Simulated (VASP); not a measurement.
# CaNi2 (Fd-3m) in VASP: notebook, part 3 of 3

VASP 6.6.1. The steps go on from the part before.

**5. Single point, PBEsol**

This run uses another cell than the first one, of 14.70 Å³/atom, 1.064 times its volume.

INCAR reads:

```
SYSTEM = CaNi2
PREC = Accurate
ENCUT = 520
EDIFF = 1E-6
ISMEAR = 0
SIGMA = 0.1
LREAL = .False.
LASPH = .True.
NELM = 100
ALGO = Fast
ISIF = 2
LWAVE = .False.
LCHARG = .False.
GGA = PS
NBANDS = 39
```

KPOINTS reads:

```
regular mesh
0
Gamma
  10 10 10
  0 0 0
```

POSCAR reads:

```
CaNi2
1.0
    0.0000000000      3.5329444584      3.5329444584
    3.5329444584      0.0000000000      3.5329444584
    3.5329444584      3.5329444584      0.0000000000
Ca Ni
2 4
Direct
    0.0000000000      0.0000000000      0.0000000000
    0.2500000000      0.2500000000      0.2500000000
    0.6250000000      0.6250000000      0.6250000000
    0.1250000000      0.6250000000      0.6250000000
    0.6250000000      0.1250000000      0.6250000000
    0.6250000000      0.6250000000      0.1250000000
```

Potentials or basis: VASP PAW PBE potentials, release 64 (Ca_sv, Ni).

Run with:

```sh
$ cat potpaw_PBE.64/Ca_sv/POTCAR potpaw_PBE.64/Ni/POTCAR > POTCAR
$ mpirun -np 1 vasp_std > vasp.out
```

OUTCAR:

```text
SYSTEM = CaNi2
   PREC = Accurate
   ENCUT = 520
   EDIFF = 1E-6
   ISMEAR = 0
   LREAL = .False.
   LASPH = .True.
   NELM = 100
   ISIF = 2
   GGA = PS

 ion  position               nearest neighbor table
   1  0.000  0.000  0.000-   3 2.93   5 2.93   6 2.93   3 2.93   4 2.93   6 2.93   3 2.93   4 2.93
                             5 2.93   4 2.93   5 2.93   6 2.93   2 3.06   2 3.06   2 3.06   2 3.06
   2  0.250  0.250  0.250-   4 2.93   5 2.93   6 2.93   3 2.93   4 2.93   5 2.93   3 2.93   4 2.93
                             6 2.93   3 2.93   5 2.93   6 2.93   1 3.06   1 3.06   1 3.06   1 3.06
   3  0.625  0.625  0.625-   4 2.50   5 2.50   6 2.50   6 2.50   5 2.50   4 2.50   1 2.93   2 2.93
                             1 2.93   2 2.93   1 2.93   2 2.93
   4  0.125  0.625  0.625-   3 2.50   6 2.50   5 2.50   3 2.50   5 2.50   6 2.50   2 2.93   1 2.93
                             1 2.93   2 2.93   2 2.93   1 2.93
   5  0.625  0.125  0.625-   3 2.50   6 2.50   3 2.50   4 2.50   6 2.50   4 2.50   2 2.93   1 2.93
                             2 2.93   2 2.93   1 2.93   1 2.93
   6  0.625  0.625  0.125-   3 2.50   3 2.50   4 2.50   5 2.50   5 2.50   4 2.50   1 2.93   2 2.93
                             1 2.93   2 2.93   1 2.93   2 2.93

  LATTYP: Found a face centered cubic cell.
 ALAT       =     7.0658889168

  Lattice vectors:

 A1 = (   0.0000000000,   3.5329444584,   3.5329444584)
 A2 = (   3.5329444584,   0.0000000000,   3.5329444584)
 A3 = (   3.5329444584,   3.5329444584,   0.0000000000)

Analysis of symmetry for initial positions (statically):
=====================================================================
 Subroutine PRICEL returns:
 Original cell was already a primitive cell.

 Routine SETGRP: Setting up the symmetry group for a
 face centered cubic supercell.

 Subroutine GETGRP returns: Found 48 space group operations
 (whereof 24 operations were pure point group operations)
 out of a pool of 48 trial point group operations.

The static configuration has the point symmetry T_d .
 The point group associated with its full space group is O_h .

Analysis of symmetry for dynamics (positions and initial velocities):
=====================================================================
 Subroutine PRICEL returns:
 Original cell was already a primitive cell.

 Routine SETGRP: Setting up the symmetry group for a
 face centered cubic supercell.

 Subroutine GETGRP returns: Found 48 space group operations
 (whereof 24 operations were pure point group operations)
 out of a pool of 48 trial point group operations.

The dynamic configuration has the point symmetry T_d .
 The point group associated with its full space group is O_h .

 Subroutine INISYM returns: Found 48 space group operations
 (whereof 24 operations are pure point group operations),
 and found     1 'primitive' translations

----------------------------------------------------------------------------------------

                                     Primitive cell

  volume of cell :      88.1943

  direct lattice vectors                    reciprocal lattice vectors
     0.000000000  3.532944458  3.532944458    -0.141525010  0.141525010  0.141525010
     3.532944458  0.000000000  3.532944458     0.141525010 -0.141525010  0.141525010
     3.532944458  3.532944458  0.000000000     0.141525010  0.141525010 -0.141525010

  length of vectors
     4.996337968  4.996337968  4.996337968     0.245128508  0.245128508  0.245128508

  position of ions in fractional coordinates (direct lattice)
[... 46 lines left out ...]
  0.200000  0.000000  0.000000      8.000000
  0.300000  0.000000  0.000000      8.000000
  0.400000  0.000000  0.000000      8.000000
  0.500000  0.000000  0.000000      4.000000
[... 16 lines left out ...]
  0.300000  0.300000  0.000000      6.000000
  0.400000  0.300000  0.000000     24.000000
 [... further k-points ...]
   k-points           NKPTS =     47   k-points in BZ     NKDIM =     47   number of bands    NBANDS=     39
   number of dos      NEDOS =    301   number of ions     NIONS =      6
   total plane-waves  NPLWV =  64000
   dimension x,y,z NGX =    40 NGY =   40 NGZ =   40
   dimension x,y,z NGXF=    80 NGYF=   80 NGZF=   80
   ions per type =               2   4
   NGX,Y,Z   is equivalent  to a cutoff of  13.31, 13.31, 13.31 a.u.
   NGXF,Y,Z  is equivalent  to a cutoff of  26.62, 26.62, 26.62 a.u.
 SYSTEM =  CaNi2
   PREC   = accura    normal or accurate (medium, high low for compatibility)
   ISTART =      0    job   : 0-new  1-cont  2-samecut
   ICHARG =      2    charge: 1-file 2-atom 10-const
   ISPIN  =      1    spin polarized calculation?
   LNONCOLLINEAR =      F non collinear calculations
   LSORBIT =      F    spin-orbit coupling
   LASPH  =      T    aspherical Exc in radial PAW
   ENCUT  =  520.0 eV  38.22 Ry    6.18 a.u.   9.29  9.29  9.29*2*pi/ulx,y,z
   NELM   =    100;   NELMIN=  2; NELMDL= -5     # of ELM steps
   EDIFF  = 0.1E-05   stopping-criterion for ELM
   LREAL  =      F    real-space projection
   EDIFFG = 0.1E-04   stopping-criterion for IOM
   NSW    =      0    number of steps for IOM
   IBRION =     -1    ionic relax: 0-MD 1-quasi-New 2-CG
   NFREE  =      0    steps in history (QN), initial steepest desc. (CG)
   ISIF   =      2    stress and relaxation
   ISYM   =      2    0-nonsym 1-usesym 2-fastsym
   POTIM  = 0.5000    time-step for ionic-motion
   TEBEG  =    0.0;   TEEND  =   0.0 temperature during run
   PSTRESS=    0.0 pullay stress
   NELECT =      60.0000    total number of electrons
   NUPDOWN=      -1.0000    fix difference up-down
   EMIN   =  10.00;   EMAX   =-10.00  energy-range for DOS
   EFERMI =   0.00;   METHOD = LEGACY
   ISMEAR =     0;   SIGMA  =   0.10  broadening in eV -4-tet -1-fermi 0-gaus
   EFERMI_NEDOS =   21; number of points for ismear=-14 and -15
   IALGO  =     68    algorithm
   IMIX   =      4    mixing-type and parameters
     AMIX     =   0.40;   BMIX     =  1.00
     AMIX_MAG =   1.60;   BMIX_MAG =  1.00
  volume/ion in A,a.u.               =      14.70        99.19
  Fermi-wavevector in a.u.,A,eV,Ry     =   1.439832  2.720888 28.206452  2.073116
  Thomas-Fermi vector in A             =   2.558644
   LORBIT       =      0    0 simple, 1 ext, 2 COOP (PROOUT), +10 PAW based schemes
   GGA     = PS    functional components
   LHFCALC =     F    Hartree Fock is set to
   AEXX    =    0.0000 exact exchange contribution
   IVDW    =     0    specifies the selected vdW correction
   LEPSILON=     F    determine dielectric tensor
   LRPA    =     F    only Hartree local field effects (RPA)
 non-spin polarized calculation
 RMM-DIIS sequential band-by-band and
 Gauss-broadening in eV      SIGMA  =   0.10
  energy-cutoff  :      520.00
  volume of cell :       88.19
 maximum number of plane-waves:      2421
 NGX is ok and might be reduce to    40
   NGX = 19   NGY = 19   NGZ = 19

 number of electron      60.0000038 magnetization

 Free energy of the ion-electron system (eV)
  ---------------------------------------------------
  ext. energy  EPLUGINS =         0.00000000
  ---------------------------------------------------
  free energy    TOTEN  =       -29.90543410 eV

  energy without entropy =      -29.87516913  energy(sigma->0) =      -29.89030161

 E-fermi :   6.6903     XC(G=0): -11.7966

 val. band max:        6.6590505269   @ k =  -0.3000   0.4000   0.1000
 cond. band min:       6.6905278992   @ k =   0.3000   0.1000   0.0000
 fundamental gap:      0.0314773723
 Fermi energy:         6.6902687024

 k-point     1 :       0.0000    0.0000    0.0000
  band No.  band energies     occupation
      1     -33.3024      2.00000
      2     -33.1080      2.00000
      3     -14.6161      2.00000
      4     -14.6161      2.00000
      5     -14.6161      2.00000
      6     -14.2383      2.00000
[... 997 lines left out ...]
     38      11.2643      0.00000
     39      11.5575      0.00000

 [... further k-points ...]
[... 5 lines left out ...]
  --------------------------------------------------------------------------------------
  -------------------------------------------------------------------------------------
  Total        0.1799152      0.1799152      0.1799152      0.0000000      0.0000000      0.0000000
  in kB        3.2684220      3.2684220      3.2684220      0.0000000      0.0000000      0.0000000
  external PRESSURE =       3.2684220 kB  Pullay stress =       0.0000000 kB

 VOLUME and BASIS-vectors are now :
 -----------------------------------------------------------------------------
  energy-cutoff  :      520.00
  volume of cell :       88.19
      direct lattice vectors                 reciprocal lattice vectors
     0.000000000  3.532944458  3.532944458    -0.141525010  0.141525010  0.141525010
     3.532944458  0.000000000  3.532944458     0.141525010 -0.141525010  0.141525010
     3.532944458  3.532944458  0.000000000     0.141525010  0.141525010 -0.141525010

 POSITION                                       TOTAL-FORCE (eV/Angst)
 -----------------------------------------------------------------------------------
      0.00000      0.00000      0.00000         0.000000     -0.000000      0.000000
      1.76647      1.76647      1.76647        -0.000000     -0.000000     -0.000000
      4.41618      4.41618      4.41618        -0.000000      0.000000      0.000000
      4.41618      2.64971      2.64971        -0.000000      0.000000      0.000000
      2.64971      4.41618      2.64971        -0.000000      0.000000      0.000000
      2.64971      2.64971      4.41618        -0.000000      0.000000      0.000000
 -----------------------------------------------------------------------------------
    total drift:                                0.000000      0.000000      0.000000

  FREE ENERGIE OF THE ION-ELECTRON SYSTEM (eV)
  ---------------------------------------------------
  free  energy   TOTEN  =       -29.9054341029 eV

  energy  without entropy=      -29.8751691255  energy(sigma->0) =      -29.89030161
```

OSZICAR:

```text
N       E                     dE             d eps       ncg     rms          rms(c)
DAV:   1     0.538972864794E+03    0.53897E+03   -0.27602E+04  3666   0.193E+03
DAV:   2     0.705516001728E+01   -0.53192E+03   -0.51605E+03  3666   0.444E+02
[... 14 lines left out ...]
RMM:  17    -0.299054252129E+02   -0.35317E-04   -0.32086E-04  6987   0.558E-02    0.494E-02
RMM:  18    -0.299054453829E+02   -0.20170E-04   -0.13986E-04  6558   0.360E-02    0.581E-02
RMM:  19    -0.299054499779E+02   -0.45951E-05   -0.62998E-05  5632   0.241E-02    0.587E-02
RMM:  20    -0.299054380190E+02    0.11959E-04   -0.29794E-05  6010   0.238E-02    0.406E-02
RMM:  21    -0.299054349912E+02    0.30278E-05   -0.17607E-05  5346   0.175E-02    0.301E-02
RMM:  22    -0.299054334067E+02    0.15844E-05   -0.12392E-05  5347   0.168E-02    0.153E-02
RMM:  23    -0.299054341029E+02   -0.69618E-06   -0.84773E-06  4728   0.139E-02
   1 F= -.29905434E+02 E0= -.29890302E+02  d E =-.302650E-01
```

stdout:

```text
POSCAR found type information on POSCAR CaNi
 POSCAR found :  2 types and       6 ions
 scaLAPACK will be used
 -----------------------------------------------------------------------------
|                                                                             |
|                                                                             |
|     You enforced a specific xc type in the INCAR file but a different       |
|     I HOPE YOU KNOW WHAT YOU ARE DOING!                                     |
|                                                                             |
 -----------------------------------------------------------------------------

 LDA part: xc-table for (Slater+PW92), standard interpolation
 POSCAR, INCAR and KPOINTS ok, starting setup
 FFT: planning ... GRIDC
 FFT: planning ... GRID_SOFT
 FFT: planning ... GRID
 WAVECAR not read
 entering main loop
WARNING in EDDRMM: call to ZHEGV failed, returncode =   6  3     35
WARNING in EDDRMM: call to ZHEGV failed, returncode =   6  3     15
WARNING in EDDRMM: call to ZHEGV failed, returncode =   6  3     29
WARNING in EDDRMM: call to ZHEGV failed, returncode =   6  3     25
```

Run time: 7.2 min. Hardware: 1 thread of Intel Xeon Platinum 8488C (Sapphire Rapids), shared host; peak memory 0.32 GiB.

Results:

- Free energy: -29.9054 eV
- Pressure: 0.3 GPa
- Band gap on the k mesh: zero (band 30 reaches 7.13 eV, above the bottom of band 31 at 6.55 eV)

Levels at points of the mesh, in eV from the Fermi level:
| k point | band 28 | band 29 | band 30 | band 31 | band 32 | band 33 |
| --- | --- | --- | --- | --- | --- | --- |
| (0.00, 0.00, 0.00) | 0.13 | 0.13 | 0.44 | 0.44 | 0.61 | 0.61 |
| (0.50, 0.00, 0.00) | -0.65 | -0.65 | 0.13 | 1.16 | 1.70 | 1.70 |
| (0.50, 0.50, 0.00) | -0.75 | -0.71 | -0.71 | 0.68 | 0.68 | 1.64 |

Caveat: the PAW data sets were made with another functional, which shifts forces and pressure a little. Spin polarisation is off, so any magnetic state and its effect on volume and gap are missing.

**6. Overview**

| cell | gap on the mesh (eV) | pressure (GPa) |
| --- | --- | --- |
| a = 4.894 Å, angles 60.0°, 6 atoms | none | 7.7 |
| a = 4.946 Å, angles 60.0°, 6 atoms | none | 4.0 |
| a = 4.996 Å, angles 60.0°, 6 atoms | none | 0.3 |

Alike in all rows: task single point; level PBEsol; potentials or basis VASP PAW PBE potentials, release 64 (Ca_sv, Ni); no spin polarisation; k mesh 10 × 10 × 10; cutoff (eV) 520; smearing gaussian 0.1 eV.

Caveats: the PAW data sets were made with another functional, which shifts forces and pressure a little.

Absolute energies hang on the potentials; compare differences alone.
